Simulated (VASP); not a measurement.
# TaRu (R3m) in VASP: single point with PBEsol

Aim: the single point of TaRu with PBEsol.

All numbers are computed with VASP 6.6.1; they aren't measurements. Logs are shortened: lines on timing, memory, paths and dates and some standing lists are left out, and cuts for length are marked.

### 1 The cell of the first run

The structure is trigonal, space group R3m (No. 160). The conventional cell has a = 4.440 Å, b = 4.440 Å, c = 5.438 Å, α = 90.00°, β = 90.00°, γ = 120.00°. Ta (site symmetry 3m) has 8 Ru at 2.34 to 3.09 Å and 6 Ta at 3.14 Å within 3.2 Å. Ru (site symmetry 3m) has 8 Ta at 2.34 to 3.09 Å and 6 Ru at 3.14 Å within 3.2 Å.

### 2 Single point, PBEsol

File INCAR:

```
SYSTEM = TaRu
ALGO     = Normal         ! electronic algorithm
EDIFF    = 1E-6           ! SCF threshold, eV
ENCUT    = 600            ! plane-wave cutoff, eV
GGA      = PS             ! functional
GGA_COMPAT= .False.      
ISIF     = 2              ! what is computed and relaxed
ISMEAR   = 0              ! smearing method
LASPH    = .True.         ! aspherical terms in the spheres
LCHARG   = .True.         ! write CHGCAR
LELF     = .True.         ! ELF
LREAL    = .False.        ! projectors in reciprocal space
LVHAR    = .True.       
LWAVE    = .False.        ! write WAVECAR
NBANDS   = 22             ! bands
NELM     = 120            ! most SCF steps
PREC     = Accurate       ! precision mode
SIGMA    = 0.15           ! smearing width, eV
```

File KPOINTS:

```
k-points
0
Gamma
  20 20 20
  0 0 0
```

File POSCAR:

```
TaRu
1.0
    3.1398067962      0.0000000000      0.0000000000
    0.0000000000      3.1398067962      0.0000000000
    0.0000000000      0.0000000000      3.1398067962
Ta Ru
1 1
Direct
    0.5000000000      0.5000000000      0.5000000000
   -0.0689553100     -0.0689553100     -0.0689553100
```

Potentials or basis: VASP PAW PBE potentials, release 64 (Ta_sv_GW, Ru_sv).

Started as:

```bash
cat potpaw_PBE.64/Ta_sv_GW/POTCAR potpaw_PBE.64/Ru_sv/POTCAR > POTCAR
mpirun -np 1 vasp_std > vasp.out
```

OUTCAR:

```text
SYSTEM = TaRu
   EDIFF = 1E-6
   ENCUT = 600
   GGA = PS
   ISIF = 2
   ISMEAR = 0
   LASPH = .True.
   LREAL = .False.
   NELM = 120
   PREC = Accurate

 ion  position               nearest neighbor table
   1  0.500  0.500  0.500-   2 2.34   2 2.62   2 2.62   2 2.62   2 2.87   2 2.87   2 2.87
   2  0.931  0.931  0.931-   1 2.34   1 2.62   1 2.62   1 2.62   1 2.87   1 2.87   1 2.87

  LATTYP: Found a simple cubic cell.
 ALAT       =     3.1398067962

  Lattice vectors:

 A1 = (   3.1398067962,   0.0000000000,   0.0000000000)
 A2 = (   0.0000000000,   3.1398067962,   0.0000000000)
 A3 = (   0.0000000000,   0.0000000000,   3.1398067962)

Analysis of symmetry for initial positions (statically):
=====================================================================
 Subroutine PRICEL returns:
 Original cell was already a primitive cell.

 Routine SETGRP: Setting up the symmetry group for a
 simple cubic supercell.

 Subroutine GETGRP returns: Found  6 space group operations
 (whereof  6 operations were pure point group operations)
 out of a pool of 48 trial point group operations.

The static configuration has the point symmetry C_3v.

Analysis of symmetry for dynamics (positions and initial velocities):
=====================================================================
 Subroutine PRICEL returns:
 Original cell was already a primitive cell.

 Routine SETGRP: Setting up the symmetry group for a
 simple cubic supercell.

 Subroutine GETGRP returns: Found  6 space group operations
 (whereof  6 operations were pure point group operations)
 out of a pool of 48 trial point group operations.

The dynamic configuration has the point symmetry C_3v.

 Subroutine INISYM returns: Found  6 space group operations
 (whereof  6 operations are pure point group operations),
 and found     1 'primitive' translations

----------------------------------------------------------------------------------------

                                     Primitive cell

  volume of cell :      30.9534

  direct lattice vectors                    reciprocal lattice vectors
     3.139806796  0.000000000  0.000000000     0.318490934  0.000000000  0.000000000
     0.000000000  3.139806796  0.000000000     0.000000000  0.318490934  0.000000000
     0.000000000  0.000000000  3.139806796     0.000000000  0.000000000  0.318490934

  length of vectors
     3.139806796  3.139806796  3.139806796     0.318490934  0.318490934  0.318490934

  position of ions in fractional coordinates (direct lattice)
     0.500000000  0.500000000  0.500000000
     0.931044690  0.931044690  0.931044690

  ion indices of the primitive-cell ions
   primitive index   ion index
                 1           1
                 2           2

----------------------------------------------------------------------------------------

 KPOINTS: k-points

Automatic generation of k-mesh.
 Grid dimensions read from file:
 generate k-points for:   20   20   20

 Generating k-lattice:

  Cartesian coordinates                     Fractional coordinates (reciprocal lattice)
     0.015924547  0.000000000  0.000000000     0.050000000  0.000000000  0.000000000
     0.000000000  0.015924547  0.000000000     0.000000000  0.050000000  0.000000000
     0.000000000  0.000000000  0.015924547     0.000000000  0.000000000  0.050000000

  Length of vectors
     0.015924547  0.015924547  0.015924547

  Shift w.r.t. Gamma in fractional coordinates (k-lattice)
     0.000000000  0.000000000  0.000000000

 Subroutine IBZKPT returns following result:
 ===========================================

 Found    781 irreducible k-points:

 Following reciprocal coordinates:
            Coordinates               Weight
  0.000000  0.000000  0.000000      1.000000
  0.050000  0.000000  0.000000      6.000000
  0.100000  0.000000  0.000000      6.000000
  0.150000  0.000000  0.000000      6.000000
  0.200000  0.000000  0.000000      6.000000
  0.250000  0.000000  0.000000      6.000000
[... 16 lines left out ...]
 -0.050000  0.300000  0.000000     12.000000
  0.350000  0.050000  0.000000     12.000000
 [... further k-points ...]
   k-points           NKPTS =    781   k-points in BZ     NKDIM =    781   number of bands    NBANDS=     22
   number of dos      NEDOS =    301   number of ions     NIONS =      2
   total plane-waves  NPLWV =  21952
   dimension x,y,z NGX =    28 NGY =   28 NGZ =   28
   dimension x,y,z NGXF=    56 NGYF=   56 NGZF=   56
   ions per type =               1   1
   NGX,Y,Z   is equivalent  to a cutoff of  14.83, 14.83, 14.83 a.u.
   NGXF,Y,Z  is equivalent  to a cutoff of  29.65, 29.65, 29.65 a.u.
 SYSTEM =  TaRu
   PREC   = accura    normal or accurate (medium, high low for compatibility)
   ISTART =      0    job   : 0-new  1-cont  2-samecut
   ICHARG =      2    charge: 1-file 2-atom 10-const
   ISPIN  =      1    spin polarized calculation?
   LNONCOLLINEAR =      F non collinear calculations
   LSORBIT =      F    spin-orbit coupling
   LASPH  =      T    aspherical Exc in radial PAW
   ENCUT  =  600.0 eV  44.10 Ry    6.64 a.u.   6.27  6.27  6.27*2*pi/ulx,y,z
   NELM   =    120;   NELMIN=  2; NELMDL= -5     # of ELM steps
   EDIFF  = 0.1E-05   stopping-criterion for ELM
   LREAL  =      F    real-space projection
   EDIFFG = 0.1E-04   stopping-criterion for IOM
   NSW    =      0    number of steps for IOM
   IBRION =     -1    ionic relax: 0-MD 1-quasi-New 2-CG
   NFREE  =      0    steps in history (QN), initial steepest desc. (CG)
   ISIF   =      2    stress and relaxation
   ISYM   =      2    0-nonsym 1-usesym 2-fastsym
   POTIM  = 0.5000    time-step for ionic-motion
   TEBEG  =    0.0;   TEEND  =   0.0 temperature during run
   PSTRESS=    0.0 pullay stress
   NELECT =      29.0000    total number of electrons
   NUPDOWN=      -1.0000    fix difference up-down
   EMIN   =  10.00;   EMAX   =-10.00  energy-range for DOS
   EFERMI =   0.00;   METHOD = LEGACY
   ISMEAR =     0;   SIGMA  =   0.15  broadening in eV -4-tet -1-fermi 0-gaus
   EFERMI_NEDOS =   21; number of points for ismear=-14 and -15
   IALGO  =     38    algorithm
   IMIX   =      4    mixing-type and parameters
     AMIX     =   0.40;   BMIX     =  1.00
     AMIX_MAG =   1.60;   BMIX_MAG =  1.00
  volume/ion in A,a.u.               =      15.48       104.44
  Fermi-wavevector in a.u.,A,eV,Ry     =   1.601909  3.027170 34.914090  2.566113
  Thomas-Fermi vector in A             =   2.698813
   LORBIT       =      0    0 simple, 1 ext, 2 COOP (PROOUT), +10 PAW based schemes
   GGA     = PS    functional components
   LHFCALC =     F    Hartree Fock is set to
   AEXX    =    0.0000 exact exchange contribution
   IVDW    =     0    specifies the selected vdW correction
   LEPSILON=     F    determine dielectric tensor
   LRPA    =     F    only Hartree local field effects (RPA)
 non-spin polarized calculation
 Gauss-broadening in eV      SIGMA  =   0.15
  energy-cutoff  :      600.00
  volume of cell :       30.95
 maximum number of plane-waves:      1064
 NGX is ok and might be reduce to    28
   NGX = 13   NGY = 13   NGZ = 13

 number of electron      29.0000003 magnetization

 Free energy of the ion-electron system (eV)
  ---------------------------------------------------
  ext. energy  EPLUGINS =         0.00000000
  ---------------------------------------------------
  free energy    TOTEN  =       -25.34068203 eV

  energy without entropy =      -25.31309134  energy(sigma->0) =      -25.32688669

 E-fermi :  13.4790     XC(G=0): -13.7676

 val. band max:       13.4788294851   @ k =  -0.4000   0.0500   0.2000
 cond. band min:      13.4799815697   @ k =  -0.4000   0.4000   0.3500
 fundamental gap:      0.0011520846
 Fermi energy:        13.4790329179

 k-point     1 :       0.0000    0.0000    0.0000
  band No.  band energies     occupation
      1     -59.5684      2.00000
      2     -54.7740      2.00000
      3     -29.7127      2.00000
      4     -29.5447      2.00000
      5     -29.5447      2.00000
      6     -21.1054      2.00000
[... 14 lines left out ...]
     21      22.7334      0.00000
     22      22.7334      0.00000

 k-point     2 :       0.0500    0.0000    0.0000
  band No.  band energies     occupation
      1     -59.5681      2.00000
      2     -54.7738      2.00000
      3     -29.7132      2.00000
      4     -29.5464      2.00000
      5     -29.5442      2.00000
      6     -21.1142      2.00000
[... 14 lines left out ...]
     21      22.8326      0.00000
     22      22.8423      0.00000

 k-point     3 :       0.1000    0.0000    0.0000
  band No.  band energies     occupation
      1     -59.5672      2.00000
      2     -54.7733      2.00000
      3     -29.7150      2.00000
      4     -29.5512      2.00000
      5     -29.5429      2.00000
      6     -21.1414      2.00000
[... 14 lines left out ...]
     21      23.1297      0.00000
     22      23.4363      0.00000

 k-point     4 :       0.1500    0.0000    0.0000
  band No.  band energies     occupation
      1     -59.5658      2.00000
      2     -54.7724      2.00000
      3     -29.7181      2.00000
      4     -29.5583      2.00000
      5     -29.5409      2.00000
      6     -21.1835      2.00000
[... 14 lines left out ...]
     21      23.6144      0.00000
     22      24.2666      0.00000

 k-point     5 :       0.2000    0.0000    0.0000
  band No.  band energies     occupation
      1     -59.5640      2.00000
      2     -54.7714      2.00000
      3     -29.7229      2.00000
      4     -29.5663      2.00000
      5     -29.5383      2.00000
      6     -21.2361      2.00000
[... 417 lines left out ...]
 k-point    22 :       0.3000    0.0500    0.0000
  band No.  band energies     occupation
      1     -59.5597      2.00000
      2     -54.7688      2.00000
      3     -29.7353      2.00000
      4     -29.5837      2.00000
      5     -29.5339      2.00000
      6     -21.3502      2.00000
[... 14 lines left out ...]
     21      25.8690      0.00000
     22      26.8198      0.00000

 k-point    23 :      -0.0500    0.3000    0.0000
  band No.  band energies     occupation
      1     -59.5597      2.00000
      2     -54.7687      2.00000
      3     -29.7399      2.00000
      4     -29.5796      2.00000
      5     -29.5340      2.00000
      6     -21.3493      2.00000
[... 14 lines left out ...]
     21      25.5807      0.00000
     22      26.6868      0.00000

 k-point    24 :       0.3500    0.0500    0.0000
  band No.  band energies     occupation
      1     -59.5579      2.00000
      2     -54.7677      2.00000
      3     -29.7435      2.00000
      4     -29.5883      2.00000
      5     -29.5315      2.00000
      6     -21.4009      2.00000
[... 14 lines left out ...]
     21      26.6260      0.00000
     22      27.2530      0.00000

 [... further k-points ...]

------------------------ aborting loop because EDIFF is reached ----------------------------------------

  FORCE on cell =-STRESS in cart. coord.  units (eV):
  Direction    XX          YY          ZZ          XY          YZ          ZX
  --------------------------------------------------------------------------------------
  -------------------------------------------------------------------------------------
  Total        2.3468598      2.3468598      2.3468598      1.0469799      1.0469799      1.0469799
  in kB      121.4755725    121.4755725    121.4755725     54.1926203     54.1926203     54.1926203
  external PRESSURE =     121.4755725 kB  Pullay stress =       0.0000000 kB

 VOLUME and BASIS-vectors are now :
 -----------------------------------------------------------------------------
  energy-cutoff  :      600.00
  volume of cell :       30.95
      direct lattice vectors                 reciprocal lattice vectors
     3.139806796  0.000000000  0.000000000     0.318490934  0.000000000  0.000000000
     0.000000000  3.139806796  0.000000000     0.000000000  0.318490934  0.000000000
     0.000000000  0.000000000  3.139806796     0.000000000  0.000000000  0.318490934

 POSITION                                       TOTAL-FORCE (eV/Angst)
 -----------------------------------------------------------------------------------
      1.56990      1.56990      1.56990        -1.815371     -1.815371     -1.815371
      2.92330      2.92330      2.92330         1.815371      1.815371      1.815371
 -----------------------------------------------------------------------------------
    total drift:                               -0.000566     -0.000566     -0.000564

  FREE ENERGIE OF THE ION-ELECTRON SYSTEM (eV)
  ---------------------------------------------------
  free  energy   TOTEN  =       -25.3406820283 eV

  energy  without entropy=      -25.3130913445  energy(sigma->0) =      -25.32688669
```

Wall time 11 min (1 thread of Intel Xeon Platinum 8259CL at 2.50GHz (Skylake/Cascade Lake), shared host); peak memory 0.75 GiB.

What came out:

| Quantity | Value |
| --- | --- |
| Free energy | -25.3407 eV |
| Pressure | 12.1 GPa |
| Largest force | 3.144 eV/Å |
| Band gap on the k mesh | zero (an odd number of electrons rules out a gap without spin polarisation) |

Forces on the atoms (eV/Å):
```
Ta  -1.815 -1.815 -1.815
Ru   1.815  1.815  1.815
```

Stress tensor (GPa, compression positive):
```
12.15  5.42  5.42
 5.42 12.15  5.42
 5.42  5.42 12.15
```

Caveat: the cell differs from its parent crystal (all Ru atoms moved +0.375 Å, as atom 2 towards its neighbour atom 1 (Ta) at 2.719 Å); the cell stands under pressure; the PAW data sets were made with another functional, which shifts forces and pressure a little; spin-orbit coupling is left out, which moves the levels of the heavy elements.
